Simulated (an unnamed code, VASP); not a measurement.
**GdZn: VASP beside the unnamed code**

One calculation is typed for both programs; each brings its own data sets and cutoff. How far apart do they land?

Method: plane waves, with VASP 6.6.1 beside it; relaxation of cell and atoms at PBE and relaxation of cell and atoms at LDA, DFT+U, in the unnamed code.

The database entry behind the starting cell differs from later determinations by our own check (about 0.4 % long), so it need not match the best structure at ambient conditions.

## (1) The starting structure

Symmetry: Pm-3m, No. 221, cubic system. The conventional cell has a = 3.618 Å, b = 3.618 Å, c = 3.618 Å, α = 90.00°, β = 90.00°, γ = 90.00°. Nearest to Gd lie 8 Zn at 3.13 Å. Zn has 8 Gd at 3.13 Å nearest. Farther neighbours are not listed.

Structure file:

```
Gd Zn
1.0
     3.61800    0.00000    0.00000
     0.00000    3.61800    0.00000
     0.00000    0.00000    3.61800
Gd Zn
1 1
Cartesian
  0.0000 0.0000 0.0000
  1.8090 1.8090 1.8090
```

## (2) VASP: relaxation of cell and atoms, PBE

The relaxed volume is the usual yardstick between codes: its relative difference is about their pressure difference at one cell divided by the bulk modulus.

Lines of VASP's logs that name or quote its potential files are left out.

Contents of INCAR:

```
SYSTEM = GdZn
PREC = Accurate
ENCUT = 450
EDIFF = 1E-06
NELM = 150
ISMEAR = 1
SIGMA = 0.15
LREAL = .FALSE.
ALGO = Normal
GGA = PE
NBANDS = 22
ISPIN = 2
MAGMOM = 7 0
LMAXMIX = 6
AMIX = 0.2
BMIX = 1E-04
AMIX_MAG = 0.8
BMIX_MAG = 1E-04
LORBIT = 11
LWAVE = .FALSE.
LCHARG = .FALSE.
KPAR = 2
IBRION = 2
NSW = 50
ISIF = 3
EDIFFG = -0.01
```

Contents of POSCAR:

```
GdZn
1.0
    3.6180000000      0.0000000000      0.0000000000
    0.0000000000      3.6180000000      0.0000000000
    0.0000000000      0.0000000000      3.6180000000
Gd Zn
1 1
Direct
    0.0000000000      0.0000000000      0.0000000000
    0.5000000000      0.5000000000      0.5000000000
```

Contents of KPOINTS:

```
Automatic mesh
0
Gamma
12 12 12
0 0 0
```

The projector-augmented-wave data sets are Gd and Zn (PBE family, release 64).

On the command line:

```bash
$ mpirun -np 2 vasp_std
```

Numbers of over 12 decimals in the logs are rounded to 6 here.

Log:

```text
[banner, memory and clock lines left out]
running    2 mpi-ranks, on    1 nodes
 distrk:  each k-point on    1 cores,    2 groups
 distr:  one band on    1 cores,    1 groups

 POSCAR found type information on POSCAR GdZn
 POSCAR found :  2 types and       2 ions
 LDA part: xc-table for (Slater+PW92), standard interpolation
 POSCAR, INCAR and KPOINTS ok, starting setup
 FFT: planning ... GRIDC
 FFT: planning ... GRID_SOFT
 FFT: planning ... GRID
 WAVECAR not read
 entering main loop
       N       E                     dE             d eps       ncg     rms          rms(c)
DAV:   1     0.153311468120E+03    0.15331E+03   -0.10944E+04  9878   0.600E+03
DAV:   2     0.114485107774E+02   -0.14186E+03   -0.12693E+03  9982   0.380E+02
DAV:   3    -0.912203067463E+01   -0.20571E+02   -0.20060E+02 10986   0.128E+02
DAV:   4    -0.112431166324E+02   -0.21211E+01   -0.21116E+01 13790   0.298E+01
DAV:   5    -0.114489051266E+02   -0.20579E+00   -0.20553E+00 13114   0.934E+00    0.403E+01
DAV:   6    -0.132733567121E+02   -0.18245E+01   -0.41838E+00 10410   0.693E+01    0.283E+01
DAV:   7    -0.135165970033E+02   -0.24324E+00   -0.72783E-01 13278   0.163E+01    0.306E+01
DAV:   8    -0.135221002643E+02   -0.55033E-02   -0.53223E-02 11376   0.136E+00    0.332E+01
DAV:   9    -0.135226125334E+02   -0.51227E-03   -0.14839E-02 12580   0.138E+00    0.219E+01
DAV:  10    -0.135219701440E+02    0.64239E-03   -0.16999E-02 11428   0.228E+00    0.110E+01
DAV:  11    -0.135210962095E+02    0.87393E-03   -0.17439E-02 11340   0.157E+00    0.403E+00
DAV:  12    -0.135243439888E+02   -0.32478E-02   -0.12871E-02  9864   0.203E+00    0.252E+00
DAV:  13    -0.135243351644E+02    0.88244E-05   -0.12221E-03 11812   0.546E-01    0.131E+00
DAV:  14    -0.135242947366E+02    0.40428E-04   -0.15845E-04 13264   0.183E-01    0.549E-01
DAV:  15    -0.135243150028E+02   -0.20266E-04   -0.21206E-05 11390   0.630E-02    0.261E-01
DAV:  16    -0.135243287177E+02   -0.13715E-04   -0.22933E-05 10624   0.424E-02    0.673E-02
DAV:  17    -0.135243274350E+02    0.12827E-05   -0.10806E-05 10360   0.371E-02    0.818E-02
DAV:  18    -0.135243276712E+02   -0.23619E-06   -0.68289E-07  6212   0.145E-02
   1 F= -.13524328E+02 E0= -.13524103E+02  d E =-.135243E+02  mag=     7.4629
 curvature:   0.00 expect dE= 0.000E+00 dE for cont linesearch  0.000E+00
 trial: gam= 0.00000 g(F)=  0.000E+00 g(S)=  0.441E-02 ort = 0.000E+00 (trialstep = 0.100E+01)
 search vector abs. value=  0.441E-02
 bond charge predicted
       N       E                     dE             d eps       ncg     rms          rms(c)
DAV:   1    -0.137427244495E+02   -0.21840E+00   -0.19298E+00 10418   0.281E+01    0.163E+01
DAV:   2    -0.135689458348E+02    0.17378E+00   -0.36912E-01  9448   0.169E+01    0.547E+00
DAV:   3    -0.135374476721E+02    0.31498E-01   -0.89162E-02 12078   0.762E+00    0.412E+00
DAV:   4    -0.135327392110E+02    0.47085E-02   -0.12905E-02 12572   0.226E+00    0.716E-01
DAV:   5    -0.135283550605E+02    0.43842E-02   -0.90590E-03 11712   0.245E+00    0.211E+00
DAV:   6    -0.135266218171E+02    0.17332E-02   -0.28919E-03 12762   0.663E-01    0.165E+00
DAV:   7    -0.135261793706E+02    0.44245E-03   -0.79934E-04 12930   0.385E-01    0.171E+00
DAV:   8    -0.135259054897E+02    0.27388E-03   -0.40389E-03 12910   0.711E-01    0.805E-01
DAV:   9    -0.135258031192E+02    0.10237E-03   -0.52873E-04 12902   0.404E-01    0.448E-01
DAV:  10    -0.135257967935E+02    0.63258E-05   -0.15210E-04 12538   0.266E-01    0.968E-02
DAV:  11    -0.135258015691E+02   -0.47756E-05   -0.34061E-05 13342   0.495E-02    0.419E-02
DAV:  12    -0.135258021672E+02   -0.59818E-06   -0.28888E-06  7168   0.200E-02
   2 F= -.13525802E+02 E0= -.13525524E+02  d E =-.147450E-02  mag=     7.4628
 trial-energy change:   -0.001474  1 .order   -0.001469   -0.004407    0.001468
 step:   0.7501(harm=  0.7501)  dis= 0.00000  next Energy=   -13.525980 (dE=-0.165E-02)
 bond charge predicted
       N       E                     dE             d eps       ncg     rms          rms(c)
DAV:   1    -0.135436419980E+02   -0.17840E-01   -0.12333E-01 10130   0.716E+00    0.504E+00
DAV:   2    -0.135281047975E+02    0.15537E-01   -0.53042E-02  9060   0.739E+00    0.191E+00
DAV:   3    -0.135270999056E+02    0.10049E-02   -0.37128E-03 13510   0.118E+00    0.112E+00
DAV:   4    -0.135263507168E+02    0.74919E-03   -0.10129E-03 12068   0.830E-01    0.186E-01
DAV:   5    -0.135261332437E+02    0.21747E-03   -0.31149E-04 13210   0.120E-01    0.384E-01
DAV:   6    -0.135260356847E+02    0.97559E-04   -0.81638E-05 13022   0.968E-02    0.480E-01
DAV:   7    -0.135259939676E+02    0.41717E-04   -0.30125E-05 12456   0.522E-02    0.459E-01
DAV:   8    -0.135259361751E+02    0.57792E-04   -0.11221E-04 11834   0.103E-01    0.321E-01
DAV:   9    -0.135259330650E+02    0.31101E-05   -0.41940E-05 14248   0.711E-02    0.439E-02
DAV:  10    -0.135259327201E+02    0.34493E-06   -0.71111E-06 10634   0.526E-02
   3 F= -.13525933E+02 E0= -.13525666E+02  d E =-.160505E-02  mag=     7.4626
 curvature:  -0.38 expect dE=-0.544E-05 dE for cont linesearch -0.544E-05
 trial: gam=-0.05407 g(F)=  0.106E-63 g(S)=  0.145E-04 ort = 0.253E-03 (trialstep = 0.950E+00)
 search vector abs. value=  0.478E-07
 reached required accuracy - stopping structural energy minimisation
```

From OUTCAR (step 2):

```text
ion  position               nearest neighbor table
   1  0.000  0.000  0.000-   2 3.13   2 3.13   2 3.13   2 3.13   2 3.13   2 3.13   2 3.13   2 3.13

  LATTYP: Found a simple cubic cell.
 ALAT       =     3.6180000000

 Subroutine GETGRP returns: Found 48 space group operations
 (whereof 48 operations were pure point group operations)

The static configuration has the point symmetry O_h .

 Found     84 irreducible k-points:

   k-points           NKPTS =     84   k-points in BZ     NKDIM =     84   number of bands    NBANDS=     22

   dimension x,y,z NGX =    28 NGY =   28 NGZ =   28
   dimension x,y,z NGXF=    56 NGYF=   56 NGZF=   56

   ENCUT  =  450.0 eV  33.07 Ry    5.75 a.u.   6.26  6.26  6.26*2*pi/ulx,y,z

   NELECT =      30.0000    total number of electrons

 k-points in reciprocal lattice and weights: Automatic mesh
   0.00000000  0.00000000  0.00000000       0.001
   0.08333333  0.00000000  0.00000000       0.003
   0.16666667  0.00000000  0.00000000       0.003
   0.25000000  0.00000000  0.00000000       0.003
   0.33333333  0.00000000  0.00000000       0.003
   0.41666667  0.00000000  0.00000000       0.003
   0.50000000  0.00000000  0.00000000       0.002
   0.08333333  0.08333333  0.00000000       0.007
   0.16666667  0.08333333  0.00000000       0.014
[...]
0.50000000  0.50000000  0.41666667       0.003
   0.50000000  0.50000000  0.50000000       0.001

 average (electrostatic) potential at core
       1 -42.8305       2 -36.4327

 E-fermi :   2.9604

 spin component 1
 k-point     1 :       0.0000    0.0000    0.0000
  band No.  band energies     occupation
    ...
     15      -1.7194      1.00000
     16      -1.7194      1.00000
     17      -1.6831      1.00000
     18       2.4837      1.00003
     19       2.4837      1.00003
     20       7.2645      0.00000
     21       7.2645      0.00000
     22       7.2645      0.00000

 k-point     2 :       0.0833    0.0000    0.0000
  band No.  band energies     occupation
    ...
     15      -1.7161      1.00000
     16      -1.7161      1.00000
     17      -1.6825      1.00000
     18       2.4969      1.00006
     19       2.5093      1.00009
     20       6.5898      0.00000
     21       6.5898      0.00000
     22       7.2745      0.00000

 k-point     3 :       0.1667    0.0000    0.0000
  band No.  band energies     occupation
    ...
     15      -1.7060      1.00000
     16      -1.7060      1.00000
     17      -1.6809      1.00000
     18       2.4213      1.00000
     19       2.5816      1.00103
     20       5.7928     -0.00000
     21       5.7928     -0.00000
     22       6.7864      0.00000

 k-point     4 :       0.2500    0.0000    0.0000
  band No.  band energies     occupation
    ...
     15      -1.6914      1.00000
     16      -1.6914      1.00000
     17      -1.6789      1.00000
     18       1.9985      1.00000
     19       2.6865      1.01347
     20       5.1174     -0.00000
     21       5.1174     -0.00000
     22       6.6908      0.00000

 k-point     5 :       0.3333    0.0000    0.0000
  band No.  band energies     occupation
    ...
     15      -1.6768      1.00000
     16      -1.6760      1.00000
     17      -1.6760      1.00000
     18       1.1958      1.00000
     19       2.7996      1.03106
     20       4.6064     -0.00000
     21       4.6064     -0.00000
     22       7.2518      0.00000

 k-point     6 :       0.4167    0.0000    0.0000
  band No.  band energies     occupation
    ...
     15      -1.6639      1.00000
     16      -1.6639      1.00000
     17      -1.5770      1.00000
     18       0.2308      1.00000
     19       2.8885      0.85857
     20       4.2880     -0.00000
     21       4.2880     -0.00000
     22       7.4048      0.00000

  Total       -0.0141552     -0.0141552     -0.0141552     -0.0000000     -0.0000000     -0.0000000
  in kB       -0.4853452     -0.4853452     -0.4853452     -0.0000000     -0.0000000     -0.0000000
  external PRESSURE =      -0.4853452 kB  Pullay stress =       0.0000000 kB

  energy-cutoff  :      450.00
  volume of cell :       46.73
      direct lattice vectors                 reciprocal lattice vectors
     3.601845641  0.000000000  0.000000000     0.277635440 -0.000000000  0.000000000
     0.000000000  3.601845641  0.000000000    -0.000000000  0.277635440  0.000000000
    -0.000000000 -0.000000000  3.601845641    -0.000000000 -0.000000000  0.277635440

 POSITION                                       TOTAL-FORCE (eV/Angst)
 -----------------------------------------------------------------------------------
      0.00000      0.00000      0.00000        -0.000000      0.000000      0.000000
      1.80092      1.80092      1.80092         0.000000     -0.000000     -0.000000
 -----------------------------------------------------------------------------------
    total drift:                                0.000000      0.000000      0.000000

  FREE ENERGIE OF THE ION-ELECTRON SYSTEM (eV)
  ---------------------------------------------------
  free  energy   TOTEN  =       -13.5259327201 eV

  energy  without entropy=      -13.5251329518  energy(sigma->0) =      -13.52566613

 reached required accuracy - stopping structural energy minimisation

 total charge
# of ion       s       p       d       f       tot
--------------------------------------------------
    1        2.051   5.588   0.560   7.002  15.201
    2        0.683   0.396   9.689   0.000  10.768
--------------------------------------------------
tot          2.734   5.984  10.249   7.002  25.969

 magnetization (x)
# of ion       s       p       d       f       tot
--------------------------------------------------
    1        0.001  -0.066   0.193   6.796   6.923
    2       -0.026   0.021   0.012   0.000   0.007
--------------------------------------------------
tot         -0.025  -0.046   0.205   6.796   6.930

[... 6 further parts left out ...]
```

CONTCAR:

```
GdZn
   1.00000000000000
     3.6018456408764492    0.0000000000000000    0.0000000000000000
     0.0000000000000000    3.6018456408764492    0.0000000000000000
    -0.0000000000000000   -0.0000000000000000    3.6018456408764492
  Gd              Zn
     1     1
Direct
     0.0000000000000000    0.0000000000000000    0.0000000000000000
     0.5000000000000000    0.5000000000000000    0.5000000000000000
```

Without U or exact exchange the f electrons of Gd come out too delocalised, which can shrink the cell and pin f bands at the Fermi level.

(Part 1 of 2 ends here.)

[Lines on the potential files, build, host, timing and source positions are cut from VASP's logs without a mark.]

[Logs are printed without paths, hosts, clocks, repeated set-up lines and the standing remarks that a program may print on its own settings, such as how far it seeks lower states.]

[Hosts, paths, dates, database ids (printed as entryN), source tags and the programs' standing remarks are cut or masked in the printed files.]
